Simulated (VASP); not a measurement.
# TaRu (P4/mmm) in VASP: a series of runs, part 2 of 2

VASP 6.6.1.

### 4 Single point, PBEsol, collinear spin, ferromagnetic start (15.48 Å³/atom)

This run uses another cell than the first one, of 15.48 Å³/atom.

File INCAR:

```
PREC = Accurate ; ENCUT = 520
EDIFF = 1E-6 ; ISMEAR = 0
SIGMA = 0.15 ; LREAL = False
LASPH = True ; NELM = 150
ALGO = Normal ; ISIF = 2
LWAVE = False ; LCHARG = False
ISPIN = 2 ; MAGMOM = 0 0.9
LORBIT = 11 ; NUPDOWN = 0.9
LMAXMIX = 4 ; GGA = PS
NBANDS = 24
```

File KPOINTS:

```
regular mesh
0
Gamma
  16 16 14
```

File POSCAR:

```
TaRu
1.0
    3.0234565505      0.0000000000      0.0000000000
    0.0000000000      3.0234565505      0.0000000000
    0.0000000000      0.0000000000      3.3872292745
Ta Ru
1 1
Direct
    0.5000000000      0.5000000000      0.5000000000
    0.0000000000      0.0000000000      0.0000000000
```

Launch:

```
$ cat potpaw_PBE.64/Ta_pv/POTCAR potpaw_PBE.64/Ru_pv/POTCAR > POTCAR
$ mpirun -np 1 vasp_std > vasp.out
```

It took 3.1 min on 1 thread of Intel Xeon Platinum 8488C (Sapphire Rapids), shared host; peak memory 0.47 GiB.

The run converged. Its results:

```yaml
Free_energy: -23.1655 eV
Pressure: 1.3 GPa
Net_moment: 0.90 μB per cell
Site_moments: Ta +0.33; Ru +0.42 μB
Valence_electrons_inside_the_program's_atomic_spheres: Ta 8.89; Ru 12.77
```

Stress tensor (GPa, compression positive):
```
1.65 0.00 0.00
0.00 1.65 0.00
0.00 0.00 0.66
```

Caveat: the PAW data sets were made with another functional, which shifts forces and pressure a little; the total moment is fixed, so each spin has its own Fermi level.

### 5 Single point, PBEsol, collinear spin, ferromagnetic start (12.69 Å³/atom)

File INCAR:

```
PREC = Accurate
ENCUT = 520
EDIFF = 1E-7
ISMEAR = 0
SIGMA = 0.15
LREAL = F
LASPH = T
NELM = 150
ALGO = Fast
ISIF = 2
LWAVE = F
LCHARG = F
ISPIN = 2
MAGMOM = 0 0.75
LORBIT = 11
NUPDOWN = 0.75
LMAXMIX = 4
GGA = PS
NBANDS = 24
```

File KPOINTS:

```
Automatic mesh
0
Gamma
  16 16 14
```

File POSCAR:

```
TaRu
1.0
    2.8299186167      0.0000000000      0.0000000000
    0.0000000000      2.8299186167      0.0000000000
    0.0000000000      0.0000000000      3.1704054690
Ta Ru
1 1
Direct
    0.5000000000      0.5000000000      0.5000000000
    0.0000000000      0.0000000000      0.0000000000
```

Potentials or basis: VASP PAW PBE potentials, release 64 (Ta_pv, Ru_pv).

Launch:

```
$ cat potpaw_PBE.64/Ta_pv/POTCAR potpaw_PBE.64/Ru_pv/POTCAR > POTCAR
$ mpirun -np 1 vasp_std > vasp.out
```

OUTCAR:

```text
PREC = Accurate
   ENCUT = 520
   EDIFF = 1E-7
   ISMEAR = 0
   LREAL = F
   LASPH = T
   NELM = 150
   ISIF = 2
   ISPIN = 2
   LORBIT = 11
   NUPDOWN = 0.75
   GGA = PS

 ion  position               nearest neighbor table
   1  0.500  0.500  0.500-   2 2.55   2 2.55   2 2.55   2 2.55   2 2.55   2 2.55   2 2.55   2 2.55

   2  0.000  0.000  0.000-   1 2.55   1 2.55   1 2.55   1 2.55   1 2.55   1 2.55   1 2.55   1 2.55

  LATTYP: Found a simple tetragonal cell.
 ALAT       =     2.8299186167
 C/A-ratio  =     1.1203168354

  Lattice vectors:

 A1 = (   2.8299186167,   0.0000000000,   0.0000000000)
 A2 = (   0.0000000000,   2.8299186167,   0.0000000000)
 A3 = (   0.0000000000,   0.0000000000,   3.1704054690)

Analysis of symmetry for initial positions (statically):
=====================================================================
 Subroutine PRICEL returns:
 Original cell was already a primitive cell.
[... 850 lines left out ...]
      2     -30.8089      1.00000
      3     -30.8089      1.00000
      4     -22.0461      1.00000
      5     -21.7548      1.00000
      6     -21.7548      1.00000
[... 637 lines left out ...]
     23      30.5021      0.00000
     24      32.2695      0.00000

 [... further k-points ...]

------------------------ aborting loop because EDIFF is reached ----------------------------------------

  FORCE on cell =-STRESS in cart. coord.  units (eV):
  Direction    XX          YY          ZZ          XY          YZ          ZX
  --------------------------------------------------------------------------------------
  -------------------------------------------------------------------------------------
  Total       13.4434256     13.4434256     13.3487218      0.0000000     -0.0000000     -0.0000000
  in kB      848.3163321    848.3163321    842.3402684      0.0000000     -0.0000000     -0.0000000
  external PRESSURE =     846.3243108 kB  Pullay stress =       0.0000000 kB

 VOLUME and BASIS-vectors are now :
 -----------------------------------------------------------------------------
  energy-cutoff  :      520.00
  volume of cell :       25.39
      direct lattice vectors                 reciprocal lattice vectors
     2.829918617  0.000000000  0.000000000     0.353367052  0.000000000  0.000000000
     0.000000000  2.829918617  0.000000000     0.000000000  0.353367052  0.000000000
     0.000000000  0.000000000  3.170405469     0.000000000  0.000000000  0.315417069

 POSITION                                       TOTAL-FORCE (eV/Angst)
 -----------------------------------------------------------------------------------
      1.41496      1.41496      1.58520         0.000000      0.000000      0.000000
      0.00000      0.00000      0.00000         0.000000      0.000000      0.000000
 -----------------------------------------------------------------------------------
    total drift:                                0.000000      0.000000     -0.000000

  FREE ENERGIE OF THE ION-ELECTRON SYSTEM (eV)
  ---------------------------------------------------
  free  energy   TOTEN  =       -21.9506995936 eV

  energy  without entropy=      -21.9355431030  energy(sigma->0) =      -21.94312135

 total charge

# of ion       s       p       d       tot
------------------------------------------
    1        0.447   6.308   2.639   9.394
    2        0.491   6.395   6.355  13.241
--------------------------------------------------
tot          0.938  12.703   8.994  22.635

 magnetization (x)

# of ion       s       p       d       tot
------------------------------------------
    1        0.007   0.019   0.279   0.306
    2        0.012   0.035   0.287   0.335
--------------------------------------------------
tot          0.020   0.055   0.567   0.641
```

stdout:

```text
POSCAR found type information on POSCAR TaRu
 POSCAR found :  2 types and       2 ions
 scaLAPACK will be used
 -----------------------------------------------------------------------------
|                                                                             |
[... 38 lines left out ...]
WARNING in EDDRMM: call to ZHEGV failed, returncode =   8  4     23
 num prob WARNING in EDDRMM: call to ZHEGV failed, returncode =   8  4     21
 num prob WARNING in EDDRMM: call to ZHEGV failed, returncode =   6  3     21
 num prob WARNING in EDDRMM: call to ZHEGV failed, returncode =   8  4     21
WARNING in EDDRMM: call to ZHEGV failed, returncode =   8  4     18
 num prob WARNING in EDDRMM: call to ZHEGV failed, returncode =   8  4     22
WARNING in EDDRMM: call to ZHEGV failed, returncode =   8  4     24
 num prob RMM:  16    -0.219506995936E+02    0.88549E-07   -0.12634E-08 24231   0.914E-04
```

It took 4.3 min on 1 thread of AMD EPYC 9R45 (Zen 5), shared host; peak memory 0.39 GiB.

What came out:

| Property | Result |
| --- | --- |
| Free energy | -21.9507 eV |
| Pressure | 84.6 GPa |
| Net moment | 0.75 μB per cell |
| Site moments | Ta +0.31; Ru +0.34 μB |
| Valence electrons inside the program's atomic spheres | Ta 9.39; Ru 13.24 |

Caveat: the cell stands under pressure; the PAW data sets were made with another functional, which shifts forces and pressure a little; the total moment is fixed, so each spin has its own Fermi level.

### 6 Single point, PBEsol, collinear spin, ferromagnetic start (13.39 Å³/atom)

This run uses another cell than the first one, of 13.39 Å³/atom.

File INCAR:

```
PREC = Accurate
ENCUT = 520
EDIFF = 1E-6
ISMEAR = 0
SIGMA = 0.15
LREAL = F
LASPH = T
NELM = 150
ALGO = Fast
ISIF = 2
LWAVE = F
LCHARG = F
ISPIN = 2
MAGMOM = 0 1.5
LORBIT = 11
NUPDOWN = 1.5
LMAXMIX = 4
GGA = PS
NBANDS = 24
```

KPOINTS is that of step 5.

File POSCAR:

```
TaRu
1.0
    2.8807894949      0.0000000000      0.0000000000
    0.0000000000      2.8807894949      0.0000000000
    0.0000000000      0.0000000000      3.2273969703
Ta Ru
1 1
Direct
    0.5000000000      0.5000000000      0.5000000000
    0.0000000000      0.0000000000      0.0000000000
```

Potentials or basis: VASP PAW PBE potentials, release 64 (Ta_pv, Ru_pv).

Launch:

```
$ cat potpaw_PBE.64/Ta_pv/POTCAR potpaw_PBE.64/Ru_pv/POTCAR > POTCAR
$ mpirun -np 1 vasp_std > vasp.out
```

Run time: 1.8 min. Hardware: 1 thread of Intel Xeon 6975P-C (Granite Rapids), shared host; peak memory 0.43 GiB.

The run converged. Its results:

```yaml
Free_energy: -22.0855 eV
Pressure: 58.4 GPa
Net_moment: 1.50 μB per cell
Site_moments: Ta +0.56; Ru +0.69 μB
Valence_electrons_inside_the_program's_atomic_spheres: Ta 9.26; Ru 13.10
```

Stress tensor (GPa, compression positive):
```
56.84  0.00  0.00
 0.00 56.84  0.00
 0.00  0.00 61.59
```

Caveat: the cell stands under pressure; the PAW data sets were made with another functional, which shifts forces and pressure a little; the total moment is fixed, so each spin has its own Fermi level.

### 7 The runs side by side

| fixed moment (μB) | cell | pressure (GPa) | moment (μB) |
| --- | --- | --- | --- |
| 0.9 | a = 2.830, b = 2.830, c = 3.170 Å, 2 atoms | 84.9 | 0.90 |
| 1.05 | a = 2.977, b = 2.977, c = 3.336 Å, 2 atoms | 15.9 | 1.05 |
| 0.9 | a = 3.023, b = 3.023, c = 3.387 Å, 2 atoms | 1.3 | 0.90 |
| 0.75 | a = 2.830, b = 2.830, c = 3.170 Å, 2 atoms | 84.6 | 0.75 |
| 1.5 | a = 2.881, b = 2.881, c = 3.227 Å, 2 atoms | 58.4 | 1.50 |

Alike in all rows: task single point; level PBEsol; potentials or basis VASP PAW PBE potentials, release 64 (Ta_pv, Ru_pv); spin collinear, ferromagnetic start; k mesh 16 × 16 × 14; cutoff (eV) 520; smearing gaussian 0.15 eV.

Caveats: the PAW data sets were made with another functional, which shifts forces and pressure a little; the total moment is fixed, so each spin has its own Fermi level; the cell stands under pressure (at least some runs).

Total energies depend on the potentials used, so only differences within one code and one set of settings carry meaning.
